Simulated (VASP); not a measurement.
# Yb (P6_3/mmc) in VASP: single point with r2SCAN

Aim: the single point of Yb with r2SCAN.

Program: VASP 6.6.1. These are calculated values, not measurements. Logs are shortened: lines on timing, memory, paths and dates and some standing lists are left out, and cuts for length are marked.

### Step 1. The cell of the first run

It takes space group P6_3/mmc (No. 194, hexagonal). The conventional cell has a = 3.659 Å, b = 3.659 Å, c = 6.030 Å, α = 90.00°, β = 90.00°, γ = 120.00°. Within 4.8 Å of Yb (site symmetry -6m2) lie 12 Yb at 3.66 to 3.68 Å.

This isn't the form of Yb at room conditions, which is fcc.

### Step 2. Single point, r2SCAN

Input file POSCAR:

```
Yb
1.0
    3.6587799834      0.0000000000      0.0000000000
   -1.8293899917      3.1685964125      0.0000000000
    0.0000000000      0.0000000000      6.0302522628
Yb
2
Direct
    0.3333333333      0.6666666667      0.2500000000
    0.6666666667      0.3333333333      0.7500000000
```

Input file INCAR.step1:

```
SYSTEM = Yb
ALGO     = Normal         ! electronic algorithm
EDIFF    = 1E-4           ! SCF threshold, eV
ENCUT    = 520            ! plane-wave cutoff, eV
GGA      = PE             ! functional
ISMEAR   = 0              ! smearing method
LASPH    = .True.         ! aspherical terms in the spheres
LCHARG   = .False.        ! write CHGCAR
LREAL    = .False.        ! projectors in reciprocal space
LWAVE    = .True.         ! write WAVECAR
NBANDS   = 31             ! bands
NELM     = 100            ! most SCF steps
PREC     = Accurate       ! precision mode
SIGMA    = 0.1            ! smearing width, eV
```

Input file INCAR.step2:

```
SYSTEM = Yb
ALGO     = Normal         ! electronic algorithm
EDIFF    = 1E-6           ! SCF threshold, eV
ENCUT    = 520            ! plane-wave cutoff, eV
ISIF     = 2              ! what is computed and relaxed
ISMEAR   = 0              ! smearing method
ISTART   = 1            
LASPH    = .True.         ! aspherical terms in the spheres
LCHARG   = .False.        ! write CHGCAR
LMIXTAU  = .True.       
LREAL    = .False.        ! projectors in reciprocal space
LWAVE    = .False.        ! write WAVECAR
METAGGA  = R2SCAN         ! meta-GGA
NBANDS   = 31             ! bands
NELM     = 100            ! most SCF steps
PREC     = Accurate       ! precision mode
SIGMA    = 0.1            ! smearing width, eV
```

Input file KPOINTS:

```
k-points
0
Gamma
  12 12 6
  0 0 0
```

Potentials or basis: VASP PAW PBE potentials, release 64 (Yb).

Started as:

```console
$ cat potpaw_PBE.64/Yb/POTCAR > POTCAR
$ cp INCAR.step1 INCAR
$ mpirun -np 1 vasp_std > vasp.out
$ cp INCAR.step2 INCAR
$ mpirun -np 1 vasp_std > vasp.out
```

OUTCAR:

```text
SYSTEM = Yb
   EDIFF = 1E-6
   ENCUT = 520
   ISIF = 2
   ISMEAR = 0
   ISTART = 1
   LASPH = .True.
   LREAL = .False.
   METAGGA = R2SCAN
   NELM = 100
   PREC = Accurate

 ion  position               nearest neighbor table
   1  0.333  0.667  0.250-   2 3.68   2 3.68   2 3.68   2 3.68   2 3.68   2 3.68
   2  0.667  0.333  0.750-   1 3.68   1 3.68   1 3.68   1 3.68   1 3.68   1 3.68

  LATTYP: Found a hexagonal cell.
 ALAT       =     3.6587799834
 C/A-ratio  =     1.6481593018

  Lattice vectors:

 A1 = (   3.6587799834,   0.0000000000,   0.0000000000)
 A2 = (  -1.8293899917,   3.1685964125,   0.0000000000)
 A3 = (   0.0000000000,   0.0000000000,   6.0302522628)

Analysis of symmetry for initial positions (statically):
=====================================================================
 Subroutine PRICEL returns:
 Original cell was already a primitive cell.

 Routine SETGRP: Setting up the symmetry group for a
 hexagonal supercell.

 Subroutine GETGRP returns: Found 24 space group operations
 (whereof 12 operations were pure point group operations)
 out of a pool of 24 trial point group operations.

The static configuration has the point symmetry D_3d.
 The point group associated with its full space group is D_6h.

Analysis of symmetry for dynamics (positions and initial velocities):
=====================================================================
 Subroutine PRICEL returns:
 Original cell was already a primitive cell.

 Routine SETGRP: Setting up the symmetry group for a
 hexagonal supercell.

 Subroutine GETGRP returns: Found 24 space group operations
 (whereof 12 operations were pure point group operations)
 out of a pool of 24 trial point group operations.

The dynamic configuration has the point symmetry D_3d.
 The point group associated with its full space group is D_6h.

 Subroutine INISYM returns: Found 24 space group operations
 (whereof 12 operations are pure point group operations),
 and found     1 'primitive' translations

----------------------------------------------------------------------------------------

                                     Primitive cell

  volume of cell :      69.9099

  direct lattice vectors                    reciprocal lattice vectors
     3.658779983  0.000000000  0.000000000     0.273315150  0.157798575  0.000000000
    -1.829389992  3.168596412  0.000000000     0.000000000  0.315597151  0.000000000
     0.000000000  0.000000000  6.030252263     0.000000000  0.000000000  0.165830542

  length of vectors
     3.658779983  3.658779983  6.030252263     0.315597151  0.315597151  0.165830542

  position of ions in fractional coordinates (direct lattice)
     0.333333333  0.666666667  0.250000000
     0.666666667  0.333333333  0.750000000

  ion indices of the primitive-cell ions
   primitive index   ion index
                 1           1
                 2           2

----------------------------------------------------------------------------------------

 KPOINTS: k-points

Automatic generation of k-mesh.
 Grid dimensions read from file:
 generate k-points for:   12   12    6

 Generating k-lattice:

  Cartesian coordinates                     Fractional coordinates (reciprocal lattice)
     0.022776263  0.013149881  0.000000000     0.083333333  0.000000000  0.000000000
     0.000000000  0.026299763  0.000000000     0.000000000  0.083333333  0.000000000
     0.000000000  0.000000000  0.027638424     0.000000000  0.000000000  0.166666667

  Length of vectors
     0.026299763  0.026299763  0.027638424

  Shift w.r.t. Gamma in fractional coordinates (k-lattice)
     0.000000000  0.000000000  0.000000000

 Subroutine IBZKPT returns following result:
 ===========================================

 Found     76 irreducible k-points:

 Following reciprocal coordinates:
            Coordinates               Weight
  0.000000  0.000000  0.000000      1.000000
  0.083333  0.000000  0.000000      6.000000
  0.166667  0.000000  0.000000      6.000000
  0.250000  0.000000  0.000000      6.000000
  0.333333  0.000000  0.000000      6.000000
  0.416667  0.000000  0.000000      6.000000
[... 16 lines left out ...]
  0.250000  0.000000  0.166667     12.000000
  0.333333  0.000000  0.166667     12.000000
 [... further k-points ...]
   k-points           NKPTS =     76   k-points in BZ     NKDIM =     76   number of bands    NBANDS=     31
   number of dos      NEDOS =    301   number of ions     NIONS =      2
   total plane-waves  NPLWV =  37632
   dimension x,y,z NGX =    28 NGY =   28 NGZ =   48
   dimension x,y,z NGXF=    56 NGYF=   56 NGZF=   96
   ions per type =               2
   NGX,Y,Z   is equivalent  to a cutoff of  12.72, 12.72, 13.23 a.u.
   NGXF,Y,Z  is equivalent  to a cutoff of  25.45, 25.45, 26.47 a.u.
 SYSTEM =  Yb
   PREC   = accura    normal or accurate (medium, high low for compatibility)
   ISTART =      1    job   : 0-new  1-cont  2-samecut
   ICHARG =      0    charge: 1-file 2-atom 10-const
   ISPIN  =      1    spin polarized calculation?
   LNONCOLLINEAR =      F non collinear calculations
   LSORBIT =      F    spin-orbit coupling
   LASPH  =      T    aspherical Exc in radial PAW
   ENCUT  =  520.0 eV  38.22 Ry    6.18 a.u.   6.80  6.80 11.21*2*pi/ulx,y,z
   NELM   =    100;   NELMIN=  2; NELMDL=  0     # of ELM steps
   EDIFF  = 0.1E-05   stopping-criterion for ELM
   LREAL  =      F    real-space projection
   EDIFFG = 0.1E-04   stopping-criterion for IOM
   NSW    =      0    number of steps for IOM
   IBRION =     -1    ionic relax: 0-MD 1-quasi-New 2-CG
   NFREE  =      0    steps in history (QN), initial steepest desc. (CG)
   ISIF   =      2    stress and relaxation
   ISYM   =      2    0-nonsym 1-usesym 2-fastsym
   POTIM  = 0.5000    time-step for ionic-motion
   TEBEG  =    0.0;   TEEND  =   0.0 temperature during run
   PSTRESS=    0.0 pullay stress
   NELECT =      48.0000    total number of electrons
   NUPDOWN=      -1.0000    fix difference up-down
   EMIN   =  10.00;   EMAX   =-10.00  energy-range for DOS
   EFERMI =   0.00;   METHOD = LEGACY
   ISMEAR =     0;   SIGMA  =   0.10  broadening in eV -4-tet -1-fermi 0-gaus
   EFERMI_NEDOS =   21; number of points for ismear=-14 and -15
   IALGO  =     38    algorithm
   IMIX   =      4    mixing-type and parameters
     AMIX     =   0.40;   BMIX     =  1.00
     AMIX_MAG =   1.60;   BMIX_MAG =  1.00
  volume/ion in A,a.u.               =      34.95       235.89
  Fermi-wavevector in a.u.,A,eV,Ry     =   1.444250  2.729237 28.379818  2.085858
  Thomas-Fermi vector in A             =   2.562566
   LORBIT       =      0    0 simple, 1 ext, 2 COOP (PROOUT), +10 PAW based schemes
   METAGGA = R2SCAN    functional components
   LHFCALC =     F    Hartree Fock is set to
   AEXX    =    0.0000 exact exchange contribution
   IVDW    =     0    specifies the selected vdW correction
   LEPSILON=     F    determine dielectric tensor
   LRPA    =     F    only Hartree local field effects (RPA)
 non-spin polarized calculation
 Gauss-broadening in eV      SIGMA  =   0.10
  energy-cutoff  :      520.00
  volume of cell :       69.91
 maximum number of plane-waves:      1906
 NGX is ok and might be reduce to    28
   NGX = 13   NGY = 13   NGZ = 23

 number of electron      48.0000008 magnetization

 Free energy of the ion-electron system (eV)
  ---------------------------------------------------
  ext. energy  EPLUGINS =         0.00000000
  ---------------------------------------------------
  free energy    TOTEN  =       -71.06300100 eV

  energy without entropy =      -71.04991052  energy(sigma->0) =      -71.05645576

 E-fermi :   1.5854     XC(G=0): -10.2671

 val. band max:        1.5714803217   @ k =   0.2500   0.0833   0.0000
 cond. band min:       1.5934764775   @ k =   0.2500   0.1667   0.0000
 fundamental gap:      0.0219961558
 Fermi energy:         1.5853686755

 k-point     1 :       0.0000    0.0000    0.0000
  band No.  band energies     occupation
      1     -51.7126      2.00000
      2     -51.6933      2.00000
      3     -23.6179      2.00000
      4     -23.3022      2.00000
      5     -23.3020      2.00000
      6     -23.2549      2.00000
[... 23 lines left out ...]
     30       5.4042      0.00000
     31       6.2417      0.00000

 k-point     2 :       0.0833    0.0000    0.0000
  band No.  band energies     occupation
      1     -51.7113      2.00000
      2     -51.6926      2.00000
      3     -23.6094      2.00000
      4     -23.3220      2.00000
      5     -23.3083      2.00000
      6     -23.2755      2.00000
[... 23 lines left out ...]
     30       5.5558      0.00000
     31       5.9387      0.00000

 k-point     3 :       0.1667    0.0000    0.0000
  band No.  band energies     occupation
      1     -51.7079      2.00000
      2     -51.6909      2.00000
      3     -23.5854      2.00000
      4     -23.3767      2.00000
      5     -23.3310      2.00000
      6     -23.3247      2.00000
[... 23 lines left out ...]
     30       5.4493      0.00000
     31       5.6666      0.00000

 k-point     4 :       0.2500    0.0000    0.0000
  band No.  band energies     occupation
      1     -51.7031      2.00000
      2     -51.6888      2.00000
      3     -23.5494      2.00000
      4     -23.4517      2.00000
      5     -23.4043      2.00000
      6     -23.3464      2.00000
[... 23 lines left out ...]
     30       5.9776      0.00000
     31       6.0597      0.00000

 k-point     5 :       0.3333    0.0000    0.0000
  band No.  band energies     occupation
      1     -51.6980      2.00000
      2     -51.6869      2.00000
      3     -23.5269      2.00000
      4     -23.5074      2.00000
      5     -23.4751      2.00000
      6     -23.3675      2.00000
[... 23 lines left out ...]
     30       6.6468      0.00000
     31       6.9838      0.00000
[... 542 lines left out ...]
     30       5.3968      0.00000
     31       6.3132      0.00000

 k-point    22 :       0.1667    0.0000    0.1667
  band No.  band energies     occupation
      1     -51.7068      2.00000
      2     -51.6921      2.00000
      3     -23.5677      2.00000
      4     -23.3710      2.00000
      5     -23.3446      2.00000
      6     -23.3209      2.00000
[... 23 lines left out ...]
     30       5.6611      0.00000
     31       6.0506      0.00000

 k-point    23 :       0.2500    0.0000    0.1667
  band No.  band energies     occupation
      1     -51.7021      2.00000
      2     -51.6897      2.00000
      3     -23.5445      2.00000
      4     -23.4391      2.00000
      5     -23.4145      2.00000
      6     -23.3420      2.00000
[... 23 lines left out ...]
     30       6.0718      0.00000
     31       6.1908      0.00000

 k-point    24 :       0.3333    0.0000    0.1667
  band No.  band energies     occupation
      1     -51.6973      2.00000
      2     -51.6876      2.00000
      3     -23.5528      2.00000
      4     -23.4948      2.00000
      5     -23.4583      2.00000
      6     -23.3626      2.00000
[... 23 lines left out ...]
     30       6.6699      0.00000
     31       6.8599      0.00000

 [... further k-points ...]
[... 5 lines left out ...]
  --------------------------------------------------------------------------------------
  -------------------------------------------------------------------------------------
  Total       -0.3757383     -0.3757383     -0.3737251      0.0000000      0.0000000      0.0000000
  in kB       -8.6110755     -8.6110755     -8.5649372      0.0000000      0.0000000      0.0000000
  external PRESSURE =      -8.5956960 kB  Pullay stress =       0.0000000 kB

 VOLUME and BASIS-vectors are now :
 -----------------------------------------------------------------------------
  energy-cutoff  :      520.00
  volume of cell :       69.91
      direct lattice vectors                 reciprocal lattice vectors
     3.658779983  0.000000000  0.000000000     0.273315150  0.157798575  0.000000000
    -1.829389992  3.168596412  0.000000000     0.000000000  0.315597151  0.000000000
     0.000000000  0.000000000  6.030252263     0.000000000  0.000000000  0.165830542

 POSITION                                       TOTAL-FORCE (eV/Angst)
 -----------------------------------------------------------------------------------
     -0.00000      2.11240      1.50756        -0.000000      0.000000      0.000000
      1.82939      1.05620      4.52269         0.000000     -0.000000      0.000000
 -----------------------------------------------------------------------------------
    total drift:                                0.000000     -0.000000      0.000000

  FREE ENERGIE OF THE ION-ELECTRON SYSTEM (eV)
  ---------------------------------------------------
  free  energy   TOTEN  =       -71.0630010007 eV

  energy  without entropy=      -71.0499105167  energy(sigma->0) =      -71.05645576
```

It took 27 min on 1 thread of AMD EPYC 7R13 (Zen 3), shared host; peak memory 0.27 GiB.

Results:

| Item | Value |
| --- | --- |
| Free energy | -71.0630 eV |
| Pressure | -0.9 GPa |
| Band gap on the k mesh | zero (bands 24 and 25 overlap by 0.36 eV) |

Caveat: the PAW data sets were made with another functional, which shifts forces and pressure a little; spin-orbit coupling is left out, which moves the levels of the heavy elements.
